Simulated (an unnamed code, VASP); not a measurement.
# Cross-check of ZnS2 between VASP and the unnamed code, part 2 of 2

One calculation is typed for both programs; each brings its own data sets. How far apart do they land? The cell is taken from a series of runs on this material, whose earlier steps may have relaxed, scaled, displaced or heated it; both programs get it as it stands.

VASP 6.6.1 and the unnamed code.

So far: The structure; the unnamed code: relaxation of cell and atoms, r2SCAN.

### Step 3. VASP: relaxation of cell and atoms, r2SCAN

Level of this step: r2SCAN; plane waves and PAW (Zn, S) (VASP).

The same cell, functional, mesh and smearing now go to VASP, with its own data sets.

Lines of VASP's logs that name or quote its potential files are left out.

Contents of INCAR:

```
SYSTEM = ZnS2
PREC = Accurate
ENCUT = 550
EDIFF = 1E-07
NELM = 120
ISMEAR = 0
SIGMA = 0.02
LREAL = .FALSE.
ALGO = Normal
METAGGA = R2SCAN
LASPH = .TRUE.
NBANDS = 60
LORBIT = 11
LWAVE = .FALSE.
LCHARG = .FALSE.
ISIF = 3
IBRION = 2
NSW = 80
EDIFFG = -0.005
GGA_COMPAT = .FALSE.
NELMIN = 4
EFERMI = MIDGAP
LMIXTAU = .TRUE.
KPAR = 2
```

Contents of POSCAR:

```
ZnS2
1.0
    5.9454300000      0.0000000000      0.0000000000
    0.0000000000      5.9454300000      0.0000000000
    0.0000000000      0.0000000000      5.9454300000
Zn S
4 8
Direct
    0.5000000000      0.5000000000      0.0000000000
    0.5000000000      0.0000000000      0.5000000000
    0.0000000000      0.5000000000      0.5000000000
    0.0000000000      0.0000000000      0.0000000000
    0.1002464077      0.8997537605      0.3997535923
    0.8997537605      0.3997535923      0.1002464077
    0.3997535923      0.1002464077      0.8997537605
    0.6002464077      0.6002464077      0.6002464077
    0.8997537605      0.1002464077      0.6002464077
    0.1002464077      0.6002464077      0.8997537605
    0.6002464077      0.8997537605      0.1002464077
    0.3997535923      0.3997535923      0.3997535923
```

Contents of KPOINTS:

```
Automatic mesh
0
Gamma
4 4 4
0 0 0
```

PAW data sets: Zn and S (PBE family, release 64).

Started as:

```console
$ mpirun -np 2 vasp_std
```

Numbers of over 12 decimals in the logs are rounded to 6 here.

The program printed:

```text
[banner, memory and clock lines left out]
running    2 mpi-ranks, on    1 nodes
 distrk:  each k-point on    1 cores,    2 groups
 distr:  one band on    1 cores,    1 groups

 POSCAR found type information on POSCAR ZnS
 POSCAR found :  2 types and      12 ions
|                                                                             |
|               ----> ADVICE to this user running VASP <----                  |
|                                                                             |
|     You enforced a specific xc type in the INCAR file but a different       |
|     [... a line on the potential file left out ...]
|     I HOPE YOU KNOW WHAT YOU ARE DOING!                                     |
|                                                                             |

 LDA part: xc-table for (None), standard interpolation
 POSCAR, INCAR and KPOINTS ok, starting setup
 FFT: planning ... GRIDC
 FFT: planning ... GRID_SOFT
 FFT: planning ... GRID
 WAVECAR not read
 entering main loop
       N       E                     dE             d eps       ncg     rms          rms(c)
DAV:   1     0.847631974233E+03    0.84763E+03   -0.44978E+04  1320   0.196E+03
DAV:   2     0.282110961802E+02   -0.81942E+03   -0.78232E+03  1320   0.474E+02
DAV:   3    -0.115028434971E+03   -0.14324E+03   -0.13738E+03  1556   0.175E+02
DAV:   4    -0.122777539328E+03   -0.77491E+01   -0.76579E+01  1576   0.407E+01
DAV:   5    -0.122950315979E+03   -0.17278E+00   -0.17240E+00  1564   0.623E+00    0.251E+01
DAV:   6    -0.111534940318E+03    0.11415E+02   -0.59922E+00  1668   0.408E+01    0.187E+01
DAV:   7    -0.100412806675E+03    0.11122E+02   -0.43858E+00  1496   0.178E+01    0.280E+00
DAV:   8    -0.105679158366E+03   -0.52664E+01   -0.33408E+00  1380   0.110E+01    0.171E+00
DAV:   9    -0.105781458194E+03   -0.10230E+00   -0.16591E-01  1480   0.218E+00    0.138E+00
DAV:  10    -0.105796246467E+03   -0.14788E-01   -0.34363E-03  1532   0.325E-01    0.121E+00
DAV:  11    -0.105834855472E+03   -0.38609E-01   -0.55265E-02  1484   0.145E+00    0.575E-01
DAV:  12    -0.105844200172E+03   -0.93447E-02   -0.16092E-02  1412   0.653E-01    0.200E-01
DAV:  13    -0.105843408218E+03    0.79195E-03   -0.15200E-03  1408   0.199E-01    0.125E-01
DAV:  14    -0.105843457730E+03   -0.49512E-04   -0.12832E-03  1428   0.184E-01    0.779E-02
DAV:  15    -0.105844184261E+03   -0.72653E-03   -0.10175E-03  1388   0.176E-01    0.302E-02
DAV:  16    -0.105844315924E+03   -0.13166E-03   -0.18612E-04  1472   0.714E-02    0.335E-02
DAV:  17    -0.105844274036E+03    0.41888E-04   -0.17842E-05  1648   0.425E-02    0.186E-02
DAV:  18    -0.105844319690E+03   -0.45654E-04   -0.35108E-05  1384   0.343E-02    0.470E-03
DAV:  19    -0.105844320810E+03   -0.11200E-05   -0.27091E-06  1508   0.920E-03    0.454E-03
DAV:  20    -0.105844320604E+03    0.20548E-06   -0.12617E-06  1456   0.986E-03    0.348E-03
DAV:  21    -0.105844321651E+03   -0.10461E-05   -0.83892E-07  1464   0.403E-03    0.952E-04
DAV:  22    -0.105844322212E+03   -0.56173E-06   -0.21284E-07   864   0.337E-03    0.619E-04
DAV:  23    -0.105844322220E+03   -0.80472E-08   -0.35676E-08   756   0.133E-03
   1 F= -.10584432E+03 E0= -.10584432E+03  d E =-.105844E+03
[...]
2 F= -.10584426E+03 E0= -.10584426E+03  d E =0.591371E-04
[...]
3 F= -.10584433E+03 E0= -.10584433E+03  d E =-.113603E-04
[...]
4 F= -.10584435E+03 E0= -.10584435E+03  d E =-.248039E-04
[...]
5 F= -.10584434E+03 E0= -.10584434E+03  d E =-.210670E-04
 curvature:  -0.20 expect dE=-0.122E-04 dE for cont linesearch -0.148E-06
 ZBRENT: accuracy reached
 trial: gam= 0.06877 g(F)=  0.600E-04 g(S)=  0.187E-07 ort = 0.205E-04 (trialstep = 0.954E+00)
 search vector abs. value=  0.655E-04
 bond charge predicted
       N       E                     dE             d eps       ncg     rms          rms(c)
DAV:   1    -0.105844342673E+03    0.65044E-06   -0.34619E-03  1432   0.264E-01    0.594E-02
DAV:   2    -0.105844329842E+03    0.12831E-04   -0.37970E-04  1836   0.126E-01    0.243E-02
DAV:   3    -0.105844327998E+03    0.18436E-05   -0.17971E-05  1476   0.218E-02    0.157E-02
DAV:   4    -0.105844327134E+03    0.86397E-06   -0.60883E-06  1508   0.120E-02    0.893E-03
DAV:   5    -0.105844331494E+03   -0.43600E-05   -0.16938E-06  1392   0.720E-03    0.398E-03
DAV:   6    -0.105844331338E+03    0.15642E-06   -0.97409E-07  1384   0.618E-03    0.198E-03
DAV:   7    -0.105844332310E+03   -0.97222E-06   -0.39889E-07  1224   0.388E-03    0.736E-04
DAV:   8    -0.105844332236E+03    0.74351E-07   -0.32689E-08   744   0.961E-04
   6 F= -.10584433E+03 E0= -.10584433E+03  d E =0.110518E-04
 trial-energy change:    0.000011  1 .order   -0.000020   -0.000059    0.000019
 step:   0.7232(harm=  0.7232)  dis= 0.00026  next Energy=  -105.844365 (dE=-0.222E-04)
 reached required accuracy - stopping structural energy minimisation
```

Hardware: 2 MPI ranks of Intel Xeon 6975P-C (Granite Rapids), shared host.

From OUTCAR (step 3):

```text
ion  position               nearest neighbor table
   1  0.500  0.500  0.000-   7 2.52  10 2.52   8 2.52  12 2.52  11 2.52   6 2.52
   2  0.500  0.000  0.500-   5 2.52  11 2.52   8 2.52  12 2.52   7 2.52   9 2.52
   3  0.000  0.500  0.500-   6 2.52   9 2.52   8 2.52  12 2.52  10 2.52   5 2.52
   4  0.000  0.000  0.000-   5 2.52   6 2.52   7 2.52   9 2.52  10 2.52  11 2.52
   5  0.100  0.900  0.400-   9 2.06   4 2.52   2 2.52   3 2.52
   6  0.900  0.400  0.100-  10 2.06   4 2.52   3 2.52   1 2.52
   7  0.400  0.100  0.900-  11 2.06   4 2.52   1 2.52   2 2.52
   8  0.600  0.600  0.600-  12 2.06   2 2.52   3 2.52   1 2.52
   9  0.900  0.100  0.600-   5 2.06   4 2.52   3 2.52   2 2.52
  10  0.100  0.600  0.900-   6 2.06   4 2.52   1 2.52   3 2.52
  11  0.600  0.900  0.100-   7 2.06   4 2.52   2 2.52   1 2.52
  12  0.400  0.400  0.400-   8 2.06   2 2.52   3 2.52   1 2.52

  LATTYP: Found a simple cubic cell.
 ALAT       =     5.9454300000

 Subroutine GETGRP returns: Found 24 space group operations
 (whereof  6 operations were pure point group operations)

The static configuration has the point symmetry S_6 .
 The point group associated with its full space group is T_h .

 Found     11 irreducible k-points:

   k-points           NKPTS =     11   k-points in BZ     NKDIM =     11   number of bands    NBANDS=     60

   dimension x,y,z NGX =    48 NGY =   48 NGZ =   48
   dimension x,y,z NGXF=    96 NGYF=   96 NGZF=   96

   ENCUT  =  550.0 eV  40.42 Ry    6.36 a.u.  11.37 11.37 11.37*2*pi/ulx,y,z

   NELECT =      96.0000    total number of electrons

 k-points in reciprocal lattice and weights: Automatic mesh
   0.00000000  0.00000000  0.00000000       0.016
   0.25000000  0.00000000  0.00000000       0.094
   0.50000000  0.00000000  0.00000000       0.047
   0.25000000  0.25000000  0.00000000       0.188
   0.50000000  0.25000000  0.00000000       0.094
  -0.25000000  0.50000000  0.00000000       0.094
   0.50000000  0.50000000  0.00000000       0.047
   0.25000000  0.25000000  0.25000000       0.125
   0.50000000  0.25000000  0.25000000       0.188
   0.50000000  0.50000000  0.25000000       0.094
   0.50000000  0.50000000  0.50000000       0.016

 average (electrostatic) potential at core
       1 -39.8583       2 -39.8583       3 -39.8583       4 -39.8584       5 -90.4010
       6 -90.4010       7 -90.4010       8 -90.4010       9 -90.4010      10 -90.4010
      11 -90.4010      12 -90.4010

 E-fermi :   5.6097

 k-point     1 :       0.0000    0.0000    0.0000
  band No.  band energies     occupation
    ...
     44       3.9783      2.00000
     45       3.9784      2.00000
     46       3.9784      2.00000
     47       4.6846      2.00000
     48       4.6846      2.00000
     49       6.7613      0.00000
     50       7.6005      0.00000
     51       7.9455      0.00000
     52       7.9455      0.00000
     53       7.9456      0.00000
    ...

 k-point     2 :       0.2500    0.0000    0.0000
  band No.  band energies     occupation
    ...
     44       3.6593      2.00000
     45       3.7190      2.00000
     46       3.7610      2.00000
     47       4.1778      2.00000
     48       4.6400      2.00000
     49       6.9511      0.00000
     50       6.9836      0.00000
     51       7.5250      0.00000
     52       7.6171      0.00000
     53       8.3438      0.00000
    ...

 k-point     3 :       0.5000    0.0000    0.0000
  band No.  band energies     occupation
    ...
     44       2.7506      2.00000
     45       2.8685      2.00000
     46       2.8685      2.00000
     47       4.4697      2.00000
     48       4.4697      2.00000
     49       7.0449      0.00000
     50       7.0449      0.00000
     51       7.0458      0.00000
     52       7.0458      0.00000
     53       8.6361      0.00000
    ...

  Total        0.0086726      0.0086726      0.0086726     -0.0000000     -0.0000000     -0.0000000
  in kB        0.0659735      0.0659735      0.0659735     -0.0000000     -0.0000000     -0.0000000
  external PRESSURE =       0.0659735 kB  Pullay stress =       0.0000000 kB

  energy-cutoff  :      550.00
  volume of cell :      210.62
      direct lattice vectors                 reciprocal lattice vectors
     5.949719717  0.000000000  0.000000000     0.168075144  0.000000000  0.000000000
    -0.000000000  5.949719717 -0.000000000    -0.000000000  0.168075144 -0.000000000
    -0.000000000 -0.000000000  5.949719717    -0.000000000  0.000000000  0.168075144

 POSITION                                       TOTAL-FORCE (eV/Angst)
 -----------------------------------------------------------------------------------
      2.97486      2.97486      5.94972        -0.000000      0.000000      0.000000
      2.97486      5.94972      2.97486         0.000000      0.000000      0.000000
      5.94972      2.97486      2.97486         0.000000      0.000000      0.000000
      5.94972      5.94972      5.94972        -0.000000      0.000000      0.000000
      0.59599      5.35373      2.37887         0.002453     -0.002453     -0.002453
      5.35373      2.37887      0.59599        -0.002453     -0.002453      0.002453
      2.37887      0.59599      5.35373        -0.002453      0.002453     -0.002453
      3.57085      3.57085      3.57085         0.002453      0.002453      0.002453
      5.35373      0.59599      3.57085        -0.002453      0.002453      0.002453
      0.59599      3.57085      5.35373         0.002453      0.002453     -0.002453
      3.57085      5.35373      0.59599         0.002453     -0.002453      0.002453
      2.37887      2.37887      2.37887        -0.002453     -0.002453     -0.002453
 -----------------------------------------------------------------------------------
    total drift:                               -0.000892     -0.000892     -0.000892

  FREE ENERGIE OF THE ION-ELECTRON SYSTEM (eV)
  ---------------------------------------------------
  free  energy   TOTEN  =      -105.8443322356 eV

  energy  without entropy=     -105.8443322356  energy(sigma->0) =     -105.84433224

 reached required accuracy - stopping structural energy minimisation

 total charge
# of ion       s       p       d       tot
------------------------------------------
    1        0.444   0.388   9.836  10.668
    2        0.444   0.388   9.836  10.668
    3        0.444   0.388   9.836  10.668
    4        0.444   0.388   9.836  10.668
    5        1.334   2.364   0.000   3.698
    6        1.334   2.364   0.000   3.698
    7        1.334   2.364   0.000   3.698
    8        1.334   2.364   0.000   3.698
    9        1.334   2.364   0.000   3.698
   10        1.334   2.364   0.000   3.698
   11        1.334   2.364   0.000   3.698
   12        1.334   2.364   0.000   3.698
--------------------------------------------------
tot         12.449  20.465  39.343  72.258

[... 3 further parts left out ...]
```

CONTCAR:

```
ZnS2
   1.00000000000000
     5.9497197165411135    0.0000000000000000    0.0000000000000000
    -0.0000000000000000    5.9497197165411135   -0.0000000000000000
    -0.0000000000000000   -0.0000000000000000    5.9497197165411135
  Zn              S
     4     8
Direct
     0.5000000000000000    0.5000000000000000    1.0000000000000000
     0.5000000000000000    1.0000000000000000    0.5000000000000000
     1.0000000000000000    0.5000000000000000    0.5000000000000000
     1.0000000000000000    1.0000000000000000    1.0000000000000000
     0.1001714610316845    0.8998287071683116    0.3998285389683155
     0.8998287071683116    0.3998285389683155    0.1001714610316845
     0.3998285389683155    0.1001714610316845    0.8998287071683116
     0.6001714610316845    0.6001714610316845    0.6001714610316845
     0.8998287071683116    0.1001714610316845    0.6001714610316845
     0.1001714610316845    0.6001714610316845    0.8998287071683116
     0.6001714610316845    0.8998287071683116    0.1001714610316845
     0.3998285389683155    0.3998285389683155    0.3998285389683155
```

The run keeps the 24 symmetry operations of its start, so it cannot find a distortion of lower symmetry.

### Step 4. Comparison

Known differences besides the potentials themselves: VASP keeps PBE cores, the unnamed code makes them for the functional; the cutoff is 500 eV in the unnamed code and 550 eV in VASP; the unnamed code adds a Pulay correction to the stress that steers its cell, VASP none. Total energies have different zeros and are not compared.

The two programs side by side:

```csv
quantity,unnamed code,VASP,difference
volume (Å³),210.54,210.62,-0.03 %
"edge a after relaxation, in the typed setting (Å)",5.949,5.950,-0.01 %
```

### Step 5. Summary of results

* difference in volume (relaxation of cell and atoms, r2SCAN): -0.035 %

**Reading.** The difference in volume is -0.035 % (relaxation of cell and atoms, r2SCAN), within the 1.2 % picked in this series as the mark of a large difference, as far as the stopping tolerances let one tell. Such differences can come from data sets, numerical settings and the points named under the comparisons, not from the functional's error against experiment.

[Lines on the potential files, build, host, timing and source positions are cut from VASP's logs without a mark.]

[Logs are printed without paths, hosts, clocks, repeated set-up lines and the standing remarks that a program may print on its own settings, such as how far it seeks lower states.]

[Hosts, paths, dates, database ids (printed as entryN), source tags and the programs' standing remarks are cut or masked in the printed files.]

[VASP runs that did not converge can be left out without a line of their own.]
